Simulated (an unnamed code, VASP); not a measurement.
## Cross-check of ZrSe2 between VASP and the unnamed code

Aim: how closely do two programs agree when they are given the same cell, functional and k mesh? The cell is taken from a series of VASP runs on this material, whose earlier steps may have relaxed, scaled or displaced it; both programs get it as it stands.

Main program and level: unnamed code; plane waves, with VASP 6.6.1 beside it; zone-centre phonons at PBE.

**1. Starting point**

The structure is trigonal, space group P-3m1 (No. 164). The conventional cell has a = 3.798 Å, b = 3.798 Å, c = 6.192 Å, α = 90.00°, β = 90.00°, γ = 120.00°. Zr has 6 Se at 2.70 Å nearest. Se has 3 Zr at 2.70 Å nearest. Farther neighbours and most contacts between anions are not listed.

Coordinates:

```cif
data_structure
_symmetry_space_group_name_H-M 'P 1'
_symmetry_Int_Tables_number 1
_cell_length_a 3.7980
_cell_length_b 3.7980
_cell_length_c 6.1920
_cell_angle_alpha 90.000
_cell_angle_beta 90.000
_cell_angle_gamma 120.000
_cell_volume 77.35
loop_
_atom_site_label
_atom_site_type_symbol
_atom_site_fract_x
_atom_site_fract_y
_atom_site_fract_z
_atom_site_occupancy
Zr1 Zr 0.00000 0.00000 0.00000 1
Se2 Se 0.33333 0.66667 0.25470 1
Se3 Se 0.66667 0.33333 0.74530 1
```

**2. VASP: zone-centre phonons, PBE**

Second derivatives magnify differences that forces hide, and they need a tight electronic threshold.

Lines of VASP's logs that name or quote its potential files are left out.

Contents of INCAR:

```
SYSTEM = ZrSe2
PREC = Accurate
ENCUT = 400
EDIFF = 1E-08
NELM = 100
ISMEAR = 0
SIGMA = 0.02
LREAL = .FALSE.
ALGO = Normal
GGA = PE
NBANDS = 18
LASPH = .TRUE.
LORBIT = 11
LWAVE = .FALSE.
LCHARG = .FALSE.
KPAR = 4
IBRION = 8
LEPSILON = .TRUE.
```

Contents of POSCAR:

```
ZrSe2
1.0
    3.7980000000      0.0000000000      0.0000000000
   -1.8990000000      3.2891640000      0.0000000000
    0.0000000000      0.0000000000      6.1920000000
Zr Se
1 2
Direct
    0.0000000000      0.0000000000      0.0000000000
    0.3333330000      0.6666670000      0.2546983659
    0.6666670000      0.3333330000      0.7453016341
```

Contents of KPOINTS:

```
Automatic mesh
0
Gamma
12 12 6
0 0 0
```

The projector-augmented-wave data sets are Zr_sv and Se (PBE family, release 64).

Launch:

```console
$ mpirun -np 4 vasp_std
```

Numbers of over 12 decimals in the logs are rounded to 6 here.

What it wrote:

```text
[banner, memory and clock lines left out]
running    4 mpi-ranks, on    1 nodes
 distrk:  each k-point on    1 cores,    4 groups
 distr:  one band on    1 cores,    1 groups

 POSCAR found type information on POSCAR ZrSe
 POSCAR found :  2 types and       3 ions
 LDA part: xc-table for (Slater+PW92), standard interpolation
 POSCAR, INCAR and KPOINTS ok, starting setup
 FFT: planning ... GRIDC
 FFT: planning ... GRID_SOFT
 FFT: planning ... GRID
 WAVECAR not read
 entering main loop
       N       E                     dE             d eps       ncg     rms          rms(c)
DAV:   1     0.141924983692E+03    0.14192E+03   -0.10096E+04  3608   0.992E+02
DAV:   2    -0.132049670867E+02   -0.15513E+03   -0.15210E+03  4704   0.252E+02
DAV:   3    -0.210999878046E+02   -0.78950E+01   -0.78621E+01  6054   0.520E+01
DAV:   4    -0.212184790196E+02   -0.11849E+00   -0.11834E+00  4960   0.592E+00
DAV:   5    -0.212213140380E+02   -0.28350E-02   -0.28342E-02  5512   0.687E-01    0.128E+01
DAV:   6    -0.196321540294E+02    0.15892E+01   -0.57374E+00  3998   0.129E+01    0.511E+00
DAV:   7    -0.195775992177E+02    0.54555E-01   -0.44235E-01  4480   0.367E+00    0.260E+00
DAV:   8    -0.195755649902E+02    0.20342E-02   -0.93957E-02  4742   0.181E+00    0.480E-01
DAV:   9    -0.195766299707E+02   -0.10650E-02   -0.10334E-02  4180   0.708E-01    0.245E-01
DAV:  10    -0.195769356026E+02   -0.30563E-03   -0.91183E-04  5412   0.233E-01    0.909E-02
DAV:  11    -0.195769161108E+02    0.19492E-04   -0.32445E-05  4472   0.365E-02    0.258E-02
DAV:  12    -0.195769264064E+02   -0.10296E-04   -0.23726E-05  4030   0.295E-02    0.865E-03
DAV:  13    -0.195769276454E+02   -0.12390E-05   -0.18246E-06  4816   0.779E-03    0.269E-03
DAV:  14    -0.195769276440E+02    0.14784E-08   -0.48649E-07  4068   0.362E-03    0.567E-04
DAV:  15    -0.195769276305E+02    0.13513E-07   -0.34035E-08  4822   0.112E-03    0.418E-04
DAV:  16    -0.195769276620E+02   -0.31581E-07   -0.22083E-09  2414   0.299E-04    0.941E-05
DAV:  17    -0.195769276673E+02   -0.53117E-08   -0.54478E-10  2348   0.147E-04
   1 F= -.19576928E+02 E0= -.19576928E+02  d E =-.130732E-15
 Linear response reoptimize wavefunctions to high precision
DAV:   1    -0.195769276689E+02   -0.15148E-08   -0.10451E-10  2412   0.573E-05
DAV:   2    -0.195769276688E+02    0.32742E-10   -0.26406E-11  2252   0.269E-05
 Linear response G [H, r] |phi>, progress :
  Direction:   1
       N       E                     dE             d eps       ncg     rms
RMM:   1    -0.104385376802E+03   -0.10439E+03    0.68750E+02  7632   0.163E+02
RMM:   2    -0.977720196797E+02    0.66134E+01   -0.34065E+01  6821   0.295E+01
RMM:   3    -0.993983875516E+02   -0.16264E+01   -0.11110E+01  8880   0.102E+01
RMM:   4    -0.997334819042E+02   -0.33509E+00   -0.25867E+00  9034   0.483E+00
RMM:   5    -0.998117946084E+02   -0.78313E-01   -0.55658E-01  9137   0.209E+00
RMM:   6    -0.998242590462E+02   -0.12464E-01   -0.96759E-02  9300   0.924E-01
RMM:   7    -0.998271226700E+02   -0.28636E-02   -0.19901E-02  9475   0.388E-01
RMM:   8    -0.998276002874E+02   -0.47762E-03    0.15143E-03  9566   0.183E-01
RMM:   9    -0.998277232247E+02   -0.12294E-03   -0.16169E-03  9648   0.880E-02
RMM:  10    -0.998277433687E+02   -0.20144E-04    0.23820E-03  9709   0.456E-02
RMM:  11    -0.998277733392E+02   -0.29971E-04   -0.22197E-03  9730   0.242E-02
RMM:  12    -0.998277799178E+02   -0.65786E-05    0.32431E-04  9583   0.134E-02
RMM:  13    -0.998277820993E+02   -0.21815E-05   -0.40995E-04  9431   0.805E-03
RMM:  14    -0.998277786198E+02    0.34795E-05    0.20944E-04  9248   0.527E-03
RMM:  15    -0.998277877434E+02   -0.91236E-05   -0.24928E-04  9104   0.383E-03
RMM:  16    -0.998277872318E+02    0.51156E-06   -0.31223E-05  8823   0.307E-03
RMM:  17    -0.998277883176E+02   -0.10858E-05   -0.16401E-04  8615   0.268E-03
RMM:  18    -0.998277878894E+02    0.42822E-06   -0.46448E-05  8327   0.247E-03
RMM:  19    -0.998277877555E+02    0.13396E-06   -0.96734E-05  8033   0.236E-03
RMM:  20    -0.998277870600E+02    0.69546E-06   -0.55130E-05  7724   0.230E-03
RMM:  21    -0.998277860505E+02    0.10095E-05   -0.11893E-04  7521   0.228E-03
 Linear response G [H, r] |phi>, progress :
  Direction:   2
       N       E                     dE             d eps       ncg     rms
RMM:   1    -0.100362124263E+03   -0.10036E+03    0.74068E+02  7703   0.165E+02
RMM:   2    -0.983333902276E+02    0.20287E+01   -0.35062E+01  6933   0.305E+01
RMM:   3    -0.100079867225E+03   -0.17465E+01   -0.12239E+01  8980   0.109E+01
RMM:   4    -0.100466553999E+03   -0.38669E+00   -0.27924E+00  9228   0.513E+00
RMM:   5    -0.100549782568E+03   -0.83229E-01   -0.61870E-01  9255   0.226E+00
RMM:   6    -0.100564687358E+03   -0.14905E-01   -0.13464E-01  9405   0.103E+00
RMM:   7    -0.100568070674E+03   -0.33833E-02   -0.27321E-02  9548   0.436E-01
RMM:   8    -0.100568675361E+03   -0.60469E-03    0.11208E-02  9700   0.205E-01
[...]
HAMIL_LR internal error: the vector H(1)-e(1) S(1) |phi(0)> is not orthogonal t
 o |phi(0)>         392          11 -1.025535550766713E-004
 HAMIL_LR internal error: the vector H(1)-e(1) S(1) |phi(0)> is not orthogonal t
 o |phi(0)>         382          12 -1.026633033172492E-004
RMM:  10    -0.819187526921E-01   -0.72814E-06   -0.16764E-06 40956   0.101E-03    0.503E-05
[...]
o |phi(0)>         158          12 -1.021682284551122E-004
 HAMIL_LR internal error: the vector H(1)-e(1) S(1) |phi(0)> is not orthogonal t
 o |phi(0)>         271          12 -1.022302621394508E-004
 HAMIL_LR internal error: the vector H(1)-e(1) S(1) |phi(0)> is not orthogonal t
 o |phi(0)>         289          12 -1.012596151461235E-004
 HAMIL_LR internal error: the vector H(1)-e(1) S(1) |phi(0)> is not orthogonal t
 o |phi(0)>         382          12 -1.026631814352169E-004
 HAMIL_LR internal error: the vector H(1)-e(1) S(1) |phi(0)> is not orthogonal t
 o |phi(0)>         392          11 -1.025534304628945E-004
RMM:  14    -0.819189596083E-01   -0.12200E-06   -0.14765E-07 41890   0.122E-04    0.108E-05
 HAMIL_LR internal error: the vector H(1)-e(1) S(1) |phi(0)> is not orthogonal t
 o |phi(0)>         101          11 -1.026689583423605E-004
 HAMIL_LR internal error: the vector H(1)-e(1) S(1) |phi(0)> is not orthogonal t
 o |phi(0)>         158          12 -1.021682492840653E-004
 HAMIL_LR internal error: the vector H(1)-e(1) S(1) |phi(0)> is not orthogonal t
 o |phi(0)>         271          12 -1.022302831604899E-004
 HAMIL_LR internal error: the vector H(1)-e(1) S(1) |phi(0)> is not orthogonal t
 o |phi(0)>         289          12 -1.012596358554575E-004
 HAMIL_LR internal error: the vector H(1)-e(1) S(1) |phi(0)> is not orthogonal t
 o |phi(0)>         382          12 -1.026632026177969E-004
 HAMIL_LR internal error: the vector H(1)-e(1) S(1) |phi(0)> is not orthogonal t
 o |phi(0)>         392          11 -1.025534514061776E-004
RMM:  15    -0.819189261699E-01    0.33438E-07    0.15361E-07 41971   0.889E-05    0.938E-06
 HAMIL_LR internal error: the vector H(1)-e(1) S(1) |phi(0)> is not orthogonal t
 o |phi(0)>         101          11 -1.026689461247760E-004
 HAMIL_LR internal error: the vector H(1)-e(1) S(1) |phi(0)> is not orthogonal t
 o |phi(0)>         158          12 -1.021682370965990E-004
 HAMIL_LR internal error: the vector H(1)-e(1) S(1) |phi(0)> is not orthogonal t
 o |phi(0)>         271          12 -1.022302709047310E-004
 HAMIL_LR internal error: the vector H(1)-e(1) S(1) |phi(0)> is not orthogonal t
 o |phi(0)>         289          12 -1.012596237007084E-004
 HAMIL_LR internal error: the vector H(1)-e(1) S(1) |phi(0)> is not orthogonal t
 o |phi(0)>         382          12 -1.026631902779490E-004
 HAMIL_LR internal error: the vector H(1)-e(1) S(1) |phi(0)> is not orthogonal t
 o |phi(0)>         392          11 -1.025534390997770E-004
RMM:  16    -0.819189537667E-01   -0.27597E-07   -0.75105E-08 42534   0.710E-05    0.320E-06
 HAMIL_LR internal error: the vector H(1)-e(1) S(1) |phi(0)> is not orthogonal t
 o |phi(0)>         101          11 -1.026689382527604E-004
 HAMIL_LR internal error: the vector H(1)-e(1) S(1) |phi(0)> is not orthogonal t
 o |phi(0)>         158          12 -1.021682292454279E-004
 HAMIL_LR internal error: the vector H(1)-e(1) S(1) |phi(0)> is not orthogonal t
 o |phi(0)>         289          12 -1.012596158453513E-004
 HAMIL_LR internal error: the vector H(1)-e(1) S(1) |phi(0)> is not orthogonal t
 o |phi(0)>         271          12 -1.022302630111840E-004
 HAMIL_LR internal error: the vector H(1)-e(1) S(1) |phi(0)> is not orthogonal t
 o |phi(0)>         382          12 -1.026631823278536E-004
 HAMIL_LR internal error: the vector H(1)-e(1) S(1) |phi(0)> is not orthogonal t
 o |phi(0)>         392          11 -1.025534311410838E-004
RMM:  17    -0.819189742516E-01   -0.20485E-07    0.35827E-08 42707   0.614E-05    0.113E-06
 HAMIL_LR internal error: the vector H(1)-e(1) S(1) |phi(0)> is not orthogonal t
 o |phi(0)>         101          11 -1.026689391544783E-004
 HAMIL_LR internal error: the vector H(1)-e(1) S(1) |phi(0)> is not orthogonal t
 o |phi(0)>         158          12 -1.021682301425540E-004
 HAMIL_LR internal error: the vector H(1)-e(1) S(1) |phi(0)> is not orthogonal t
 o |phi(0)>         271          12 -1.022302639084455E-004
 HAMIL_LR internal error: the vector H(1)-e(1) S(1) |phi(0)> is not orthogonal t
 o |phi(0)>         289          12 -1.012596167347630E-004
 HAMIL_LR internal error: the vector H(1)-e(1) S(1) |phi(0)> is not orthogonal t
 o |phi(0)>         382          12 -1.026631832284318E-004
 HAMIL_LR internal error: the vector H(1)-e(1) S(1) |phi(0)> is not orthogonal t
 o |phi(0)>         392          11 -1.025534320431469E-004
RMM:  18    -0.819189722371E-01    0.20145E-08   -0.27280E-08 42301   0.554E-05    0.998E-07
 first order change of Fermi-energy   0.13044E-02
 force on displaced ion       2 direction 1 :  -3.490   0.001   0.000
 Born effective charge ion    2 direction 1 :  -3.836   0.000  -0.000
 Linear response progress:
  Degree of freedom:   4/  4
       N       E                     dE             d eps       ncg     rms          rms(c)
RMM:   1    -0.106721492993E+00   -0.10672E+00   -0.79941E-03  9042   0.129E+00
RMM:   2    -0.991154484302E-01    0.76060E-02   -0.49836E-03  6979   0.351E-01    0.150E-01
RMM:   3    -0.993109081167E-01   -0.19546E-03   -0.66832E-04  7233   0.117E-01    0.103E-01
RMM:   4    -0.994965560680E-01   -0.18565E-03   -0.20829E-04  7855   0.578E-02    0.436E-02
RMM:   5    -0.996309948815E-01   -0.13444E-03   -0.57971E-05  8099   0.323E-02    0.967E-03
RMM:   6    -0.996312990000E-01   -0.30412E-06   -0.21242E-05  8613   0.148E-02    0.407E-03
RMM:   7    -0.996296020384E-01    0.16970E-05   -0.58247E-06  8391   0.754E-03    0.124E-03
RMM:   8    -0.996277550395E-01    0.18470E-05   -0.42129E-06  8798   0.357E-03    0.485E-04
RMM:   9    -0.996299421576E-01   -0.21871E-05   -0.11227E-06  8802   0.190E-03    0.144E-04
RMM:  10    -0.996301073491E-01   -0.16519E-06    0.39476E-06  9015   0.936E-04    0.551E-05
RMM:  11    -0.996301621022E-01   -0.54753E-07   -0.81063E-07  9061   0.521E-04    0.416E-05
RMM:  12    -0.996301110112E-01    0.51091E-07    0.41262E-07  9207   0.274E-04    0.907E-06
RMM:  13    -0.996301016447E-01    0.93665E-08   -0.49415E-07  9066   0.163E-04    0.136E-05
RMM:  14    -0.996301156042E-01   -0.13959E-07    0.31531E-07  8943   0.102E-04    0.338E-06
RMM:  15    -0.996301165840E-01   -0.97984E-09   -0.15461E-07  9134   0.705E-05    0.569E-06
RMM:  16    -0.996301232716E-01   -0.66876E-08    0.16995E-09  8806   0.565E-05    0.124E-06
 first order change of Fermi-energy  -0.61948E+00
 force on displaced ion       2 direction 3 :  -0.000   0.000  -8.132
 Born effective charge ion    2 direction 3 :   0.000   0.000  -0.984
 Born effective charges drift removed
 Linear response finished
```

(Part 1 of 3 ends here.)

[Lines on the potential files, build, host, timing and source positions are cut from VASP's logs without a mark.]

[Logs are printed without paths, hosts, clocks, repeated set-up lines and the standing remarks that a program may print on its own settings, such as how far it seeks lower states.]

[Hosts, paths, dates, database ids (printed as entryN), source tags and the programs' standing remarks are cut or masked in the printed files.]
